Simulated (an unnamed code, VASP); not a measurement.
# Re (hcp) in two plane-wave programs, part 2 of 2

One calculation is typed for both programs; each brings its own data sets. How far apart do they land? The cell is taken from a series of runs on this material, whose earlier steps may have relaxed, scaled, displaced or heated it; both programs get it as it stands.

VASP 6.6.1 and the unnamed code.

So far: Starting point; VASP: single point, HSE06.

**3. The unnamed code: single point, HSE06**

Level of this step: the unnamed code beside VASP: Kohn-Sham DFT, plane waves, HSE06 (unnamed code).

The unnamed code runs on its default PAW (the set named soft_2) files.

The same cell, functional, mesh and smearing now go to the unnamed code.

input.yaml reads:

```yaml
crystal:
  lattice:
    - [2.7508681845, 0.0, 0.0]
    - [-1.3754340923, 2.3823217303, 0.0]
    - [0.0, 0.0, 4.4419718332]
  atoms:
    - { symbol: Re, position: [0.3333333333, 0.6666666667, 0.25] }
    - { symbol: Re, position: [0.6666666667, 0.3333333333, 0.75] }
basis:
  ecutwfc: 420
  xc_grid: 2
hamiltonian:
  xc: hse06
kpoints:
  mp_grid: { grid: [9, 9, 5] }
scf:
  occupations: { method: fermi_dirac, width: 0.05 }
  max_iter: 150
output:
  forces: true
  stress: true
checkpoint:
  write: "../Re.hse06.run"
  compress: false
  write_wavefunctions: false
  write_every: 100000
```

Started as:

```
$ dft run input.yaml --threads 8 --pin off --max-ram 13189MiB --backend cpu --events-out ev --progress --plain --runs-dir out
```

Numbers of over 12 decimals in the logs are rounded to 6 here.

Output:

```text
Warning: output.stress: scf.convergence.dr2_threshold = 1e-7 eV (the SCF's general default) is looser than the 2e-10 eV advised for a printed stress (1e-10 eV for each atom of the cell: 2). What an SCF threshold leaves in a stress goes as its square root, and in the free energy as the threshold itself, and one threshold admits the most on a small cell: [figures from the program's tests cut] Set scf.convergence.dr2_threshold to 2e-10 eV or tighter. The threshold is an SCF's pass mark: one that does not reach it within its budget of iterations ends unconverged, or closes short of it on a stop that the run arms, and scf.convergence.dr2_threshold's page says what that costs each kind of run
Warning: output.stress: scf.exx.energy_threshold = 1e-6 eV is looser than the 2e-8 eV advised for a stress under a hybrid functional (1e-8 eV for each atom of the cell: 2). Every SCF of the exchange loop can meet its threshold on dr2 while the loop round them stops early: no threshold on dr2 bounds what that leaves in the stress. Set scf.exx.energy_threshold to 2e-8 eV or tighter. The threshold is the loop's pass mark: a loop that does not reach it within its budget of cycles ends unconverged, and scf.exx.energy_threshold's page has the law
Engine: dft, aarch64-unknown-linux-gnu
Pseudopotentials: kind: paw
Pseudopotential: Re, paw, valence charge 15, recommended cutoff 420 eV (normal), Re.paw
Functional definition: HSE06
  parameter a = 0.25
  parameter omega = 0.11/bohr
  exchange = pbe_x - a*pbe_x_sr(omega) + a*exact_x_sr(omega)
  correlation = pbe_c
Crystal: 2 atoms, lattice volume = 29.110 Å³
Basis set: ecut = 420 eV, 573 PW (Γ), exchange–correlation on 40×40×60 points (8 copies of the dense FFT grid, shifted against one another)
Bands: 19, of which v1, the nominal top of the filled ones, is band 15 counted from 1 (14 counted from 0)
Symmetry: 24 space group operations
Space group: P63/mmc (ITA 194), of the structure as read, at distance tolerance 3.1e-5 Å
k-points: 36 of 405
Non-local potential: Re, projectors of the file, l = 0: 3, l = 1: 2, l = 2: 2, l = 3: 1
PAW form: soft (Blöchl's): semilocal exchange-correlation on the pseudo side does not see the compensation charge
PAW frozen core: Re, regenerated for the run's functional, and the local potential with it (the file was generated under x = pbe(κ = 0.804, μ = 0.219515), c = pbe(β = 0.066725))
PAW one-centre angular grid: Re, 590 points (default); XC on 64 Gauss nodes
Initial density: superposition of atomic densities (neutral atoms: chi_scale 0, normalization atom), corrected by the library's trained network
Initial wavefunctions: pseudopotential atomic-orbital guess
Functional: x = pbe(κ = 0.804, μ = 0.219515), c = pbe(β = 0.066725), warm-up for x = pbe(κ = 0.804, μ = 0.219515) + 0.25 (exact − pbe) at short range (hse, ω = 0.207870 Å⁻¹), c = pbe(β = 0.066725); HSE06 as pw.x's `hse` composes it (authors' and Libxc's form: `xc: wpbeh`)
SCF iter   1: F=—  HF=-21736.127853 eV  |F-HF|=—  |Δ(HF+E_count)|=         —  Δρ=9.32e-3  dr2=1.04e-2  ethr=1.77e-3  ⟨swp⟩=5.1  Hψ=2619  notcnv=0
preconditioner: auto → none  [metal: Δε(μ)=0.012 eV  Ē_g=6.231 eV  σ=0.050 eV  W_gap=0.06  n_scr=8 (ndim 8)  ℏωp=25.8 eV  f_vac=0.000  D(μ)=2.46/eV (n_scr^D=34)  sad-step TF]
SCF iter   2: F=—  HF=-21736.128976 eV  |F-HF|=—  |Δ(HF+E_count)|=   1.12e-3  Δρ=5.37e-3  dr2=3.42e-3  ethr=3.47e-5  ⟨swp⟩=2.7  Hψ=1361  notcnv=0
iter 3 solved again at ethr=7.53e-8 eV; its pass at ethr=1.14e-5 eV (dr2=2.26e-5 eV) is discarded
SCF iter   3: F=—  HF=-21736.129637 eV  |F-HF|=—  |Δ(HF+E_count)|=   6.61e-4  Δρ=4.02e-4  dr2=2.40e-5  ethr=7.53e-8  ⟨swp⟩=3.6  Hψ=3238  notcnv=0
SCF iter   4: F=—  HF=-21736.129638 eV  |F-HF|=—  |Δ(HF+E_count)|=   1.05e-6  Δρ=1.65e-4  dr2=5.99e-6  ethr=7.53e-8  ⟨swp⟩=3.1  Hψ=1728  notcnv=0
SCF iter   5: F=—  HF=-21736.129636 eV  |F-HF|=—  |Δ(HF+E_count)|=   2.57e-6  Δρ=3.70e-5  dr2=2.41e-7  ethr=2.00e-8  ⟨swp⟩=3.0  Hψ=1484  notcnv=0
SCF iter   6: F=—  HF=-21736.129636 eV  |F-HF|=—  |Δ(HF+E_count)|=   7.46e-8  Δρ=3.67e-6  dr2=3.52e-9  ethr=8.03e-10  ⟨swp⟩=3.1  Hψ=1791  notcnv=0
SCF iter   7: F=-21736.129636 eV  HF=-21736.129636 eV  |F-HF|=1.82e-11  |Δ(HF+E_count)|=  7.57e-10  Δρ=5.61e-7  dr2=3.12e-11  ethr=1.17e-11  ⟨swp⟩=3.5  Hψ=1731  notcnv=0
SCF 1 converged in 7 iterations: F = -21736.129636 eV  dr2 = 3.12e-11
  greatest PAW one-centre occupation: 1.000 electrons in one spin orbital (limit 2), on the Re atom at site 1 (counted from 0), in its partial waves of l = 0
Initial density: handed on by an earlier stage of this run
Initial wavefunctions: those handed on with the density
Functional: x = pbe(κ = 0.804, μ = 0.219515) + 0.25 (exact − pbe) at short range (hse, ω = 0.207870 Å⁻¹), c = pbe(β = 0.066725); HSE06 as pw.x's `hse` composes it (authors' and Libxc's form: `xc: wpbeh`)
Exchange kernel: α = 0.2500, screened, ω = 0.2079 Å⁻¹, Wigner–Seitz truncation, v(0) = 1046.6839 eV·Å³, q-mesh 9×9×5, nearest image of the exchange supercell L = 22.21 Å, pair-density grid 15×15×20, without the augmentation charges, whose exchange is taken in its separable form by FFT convolution over the k-point mesh (sized by the pseudopotential files, 16×16×30 at the most), smooth part of the exact exchange by density-matrix convolution
Frozen-core exchange: fock
iter 1 solved again at ethr=7.09e-5 eV; its pass at ethr=1.00e-1 eV (dr2=2.13e-2 eV) is discarded
SCF iter   1: F=—  HF=-21738.221195 eV  |F-HF|=—  |Δ(HF+E_count)|=         —  Δρ=9.62e-3  dr2=2.64e-2  ethr=7.09e-5  ⟨swp⟩=3.6  Hψ=2968  notcnv=0
preconditioner: auto → none  [metal: Δε(μ)=0.072 eV  Ē_g=7.229 eV  σ=0.050 eV  W_gap=0.33  n_scr=8 (ndim 8)  ℏωp=25.8 eV  f_vac=0.000  D(μ)=2.17/eV (n_scr^D=22)]
SCF iter   2: F=—  HF=-21738.210084 eV  |F-HF|=—  |Δ(HF+E_count)|=   1.11e-2  Δρ=2.28e-3  dr2=1.29e-3  ethr=7.09e-5  ⟨swp⟩=3.0  Hψ=1643  notcnv=0
SCF iter   3: F=—  HF=-21738.215106 eV  |F-HF|=—  |Δ(HF+E_count)|=   5.02e-3  Δρ=1.52e-3  dr2=4.75e-4  ethr=1.79e-6  ⟨swp⟩=4.0  Hψ=1786  notcnv=0
SCF iter   4: F=—  HF=-21738.214944 eV  |F-HF|=—  |Δ(HF+E_count)|=   1.62e-4  Δρ=4.83e-4  dr2=4.50e-5  ethr=1.45e-6  ⟨swp⟩=3.0  Hψ=1488  notcnv=0
SCF iter   5: F=—  HF=-21738.215146 eV  |F-HF|=—  |Δ(HF+E_count)|=   2.02e-4  Δρ=2.25e-4  dr2=1.05e-5  ethr=6.17e-8  ⟨swp⟩=4.1  Hψ=1826  notcnv=0
SCF iter   6: F=-21738.215142 eV  HF=-21738.215142 eV  |F-HF|=1.42e-8  |Δ(HF+E_count)|=   3.88e-6  Δρ=2.43e-5  dr2=1.23e-6  ethr=3.11e-8  ⟨swp⟩=3.0  Hψ=1564  notcnv=0
SCF 2 stopped early in 6 iterations: F = -21738.215142 eV  dr2 = 1.23e-6
hybrid outer 1: dexx = +6.517e-3 eV, tail = 2.29e-5 eV
Exchange kernel: α = 0.2500, screened, ω = 0.2079 Å⁻¹, Wigner–Seitz truncation, v(0) = 1046.6839 eV·Å³, q-mesh 9×9×5, nearest image of the exchange supercell L = 22.21 Å, pair-density grid 15×15×20, without the augmentation charges, whose exchange is taken in its separable form by FFT convolution over the k-point mesh (sized by the pseudopotential files, 16×16×30 at the most), smooth part of the exact exchange by density-matrix convolution
Frozen-core exchange: fock
SCF iter   1: F=—  HF=-21738.215293 eV  |F-HF|=—  |Δ(HF+E_count)|=         —  Δρ=1.24e-4  dr2=2.00e-6  ethr=3.81e-7  ⟨swp⟩=3.6  Hψ=1562  notcnv=0
preconditioner: auto → none  [metal: Δε(μ)=0.060 eV  Ē_g=7.194 eV  σ=0.050 eV  W_gap=0.27  n_scr=8 (ndim 8)  ℏωp=25.8 eV  f_vac=0.000  D(μ)=2.15/eV (n_scr^D=22)]
SCF iter   2: F=—  HF=-21738.215292 eV  |F-HF|=—  |Δ(HF+E_count)|=   8.30e-7  Δρ=1.62e-5  dr2=1.14e-7  ethr=5.32e-9  ⟨swp⟩=3.0  Hψ=1571  notcnv=0
SCF iter   3: F=—  HF=-21738.215292 eV  |F-HF|=—  |Δ(HF+E_count)|=   6.25e-7  Δρ=7.49e-6  dr2=2.07e-8  ethr=6.84e-11  ⟨swp⟩=4.4  Hψ=2014  notcnv=0
SCF iter   4: F=-21738.215293 eV  HF=-21738.215293 eV  |F-HF|=4.55e-10  |Δ(HF+E_count)|=   5.66e-8  Δρ=2.47e-6  dr2=2.00e-9  ethr=2.72e-11  ⟨swp⟩=4.1  Hψ=1596  notcnv=0
SCF 3 converged in 4 iterations: F = -21738.215293 eV  dr2 = 2.00e-9
  Residual-converged pass: ⟨swp⟩=3.0  Hψ=1397  notcnv=0  max |occ|·‖R‖ = 2.4e-6 eV (tolerance 2.4e-6 eV)  dr2=2.01e-9  dr2_onsite=9.24e-11  max |Δocc| = 3.0e-12
hybrid outer 2: dexx = +1.188e-6 eV, tail = 1.85e-8 eV, Δε = 1.89e-3 eV (about 5.38e-5 eV left of the loop's levels)
hybrid SCF converged: 2 outer / 10 inner (+7 warm-up), last move |dexx| = 1.19e-6 eV, tail = 1.85e-8 eV
Stability not checked: this state was not tested for a lower state beside it, because the functional holds exact exchange (a hybrid, or Hartree-Fock), whose exchange loop this test does not read (fock_operator; see scf.lower_state_search)
Free energy (F): -21738.215293 eV
Frozen-core exchange: fock
Harris-Foulkes:  -21738.215293 eV  (|F-HF|=4.55e-10)
Internal energy: -21738.198756 eV  (E = F + TS)
E sigma→0 (E₀):  -21738.207025 eV
Entropy (-TS):   -0.016536 eV (-8.268 meV/atom)
Fermi energy:    23.960753 eV
--- Per-component energies (eV) ---
  E_band       = -197.734928
  E_kinetic    = 1080.946747
  E_local      = -1484.865774  (includes V_loc(G=0)·N_el)
  E_nonlocal   = 97.586685
  E_hartree    = 532.164254
  E_xc         = -637.579788
  E_vxc        = -480.298575  (∫ρ·V_xc dr)
  E_exx        = -90.918232  (= α·E_x^exact, valence–valence)
  E_paw        = -17397.867976  (= ΣΔE_a)
  E_vpaw       = -293.596703  (= ΣTr[D̂ρ^β])
  E_aug_tail   = -0.000147  (compensation charges beyond the density's cutoff)
  E_ewald      = -3832.436045
  E_core_change = -5.228480  (= ΣΔE_core)
  E_smearing   = -0.016536  (= −TS)
  E_closure    = 0.000001  (closes the sum)
  Σ components = -21738.215293   (vs F -21738.215293, Δ=3.64e-12)
--- Forces (eV/Å), atoms counted from 1 ---
  atom   1  Re     0.00000000    -0.00000000     0.00000000
  atom   2  Re    -0.00000000     0.00000000     0.00000000
  max |Σ_I F_I| component: 9.25e-18 eV/Å
--- Stress (GPa, compression-positive) ---
       -0.217082       0.000000       0.000000
       -0.000000      -0.217082       0.000000
        0.000000       0.000000      -1.062833
  P = ⅓ Tr σ = -0.4990 GPa (-4.990 kbar)
--- Band table (eV; the first three rows and the last of 36) ---
  k-point 0: bands = [... 11 lower, 22.2296, 22.2296, 23.1486, 23.1486, 24.3777, 24.3777, 24.4545, 28.0749]
  k-point 1: bands = [... 11 lower, 21.9871, 21.9871, 22.8218, 22.8218, 23.2167, 25.1233, 25.1233, 28.1158]
  k-point 2: bands = [... 11 lower, 21.5151, 21.8835, 21.8835, 22.2277, 22.2277, 26.5378, 26.5378, 27.7150]
  k-point 35: bands = [... 11 lower, 19.9564, 21.4506, 21.4506, 23.8560, 24.8443, 28.0277, 28.0277, 33.8128]
```

Wall time 41 s (8 threads of Arm Neoverse N1, overloaded host).

The run ends at a pressure of -0.50 GPa.

**4. Comparison**

Known differences besides the potentials themselves: exact exchange at q = 0 is treated differently, which shows on coarse meshes; VASP keeps PBE cores, the unnamed code makes them for the functional; the data sets hold 30 valence electrons in the unnamed code (on its default PAW (the set named soft_2) files) and 14 in VASP; the cutoff is 420 eV in the unnamed code and 400 eV in VASP; VASP takes a coarser grid for exact exchange (PRECFOCK = Fast). Total energies have different zeros and are not compared.

Both answers:

```
      quantity  unnamed  VASP  difference
pressure (GPa)   -0.50  -4.66       +4.16
```

**5. Results**

| Property | Result |
| --- | --- |
| difference in pressure (single point, HSE06) | 4.2 GPa |

The difference in pressure is 4.2 GPa (single point, HSE06), beyond the 1 GPa picked in this series as the mark of a large difference. The data sets hold unlike numbers of valence electrons (30 in the unnamed code and 14 in VASP), so part of the differences may come from the potentials. What causes the difference of the single point, HSE06 pair stays open here. How closely two codes agree says nothing of how well the functional describes the real material.

[Lines on the potential files, build, host, timing and source positions are cut from VASP's logs without a mark.]

[Logs are printed without paths, hosts, clocks, repeated set-up lines and the standing remarks that a program may print on its own settings, such as how far it seeks lower states.]

[Hosts, paths, dates, database ids (printed as entryN), source tags and the programs' standing remarks are cut or masked in the printed files.]

[VASP runs that did not converge can be left out without a line of their own.]
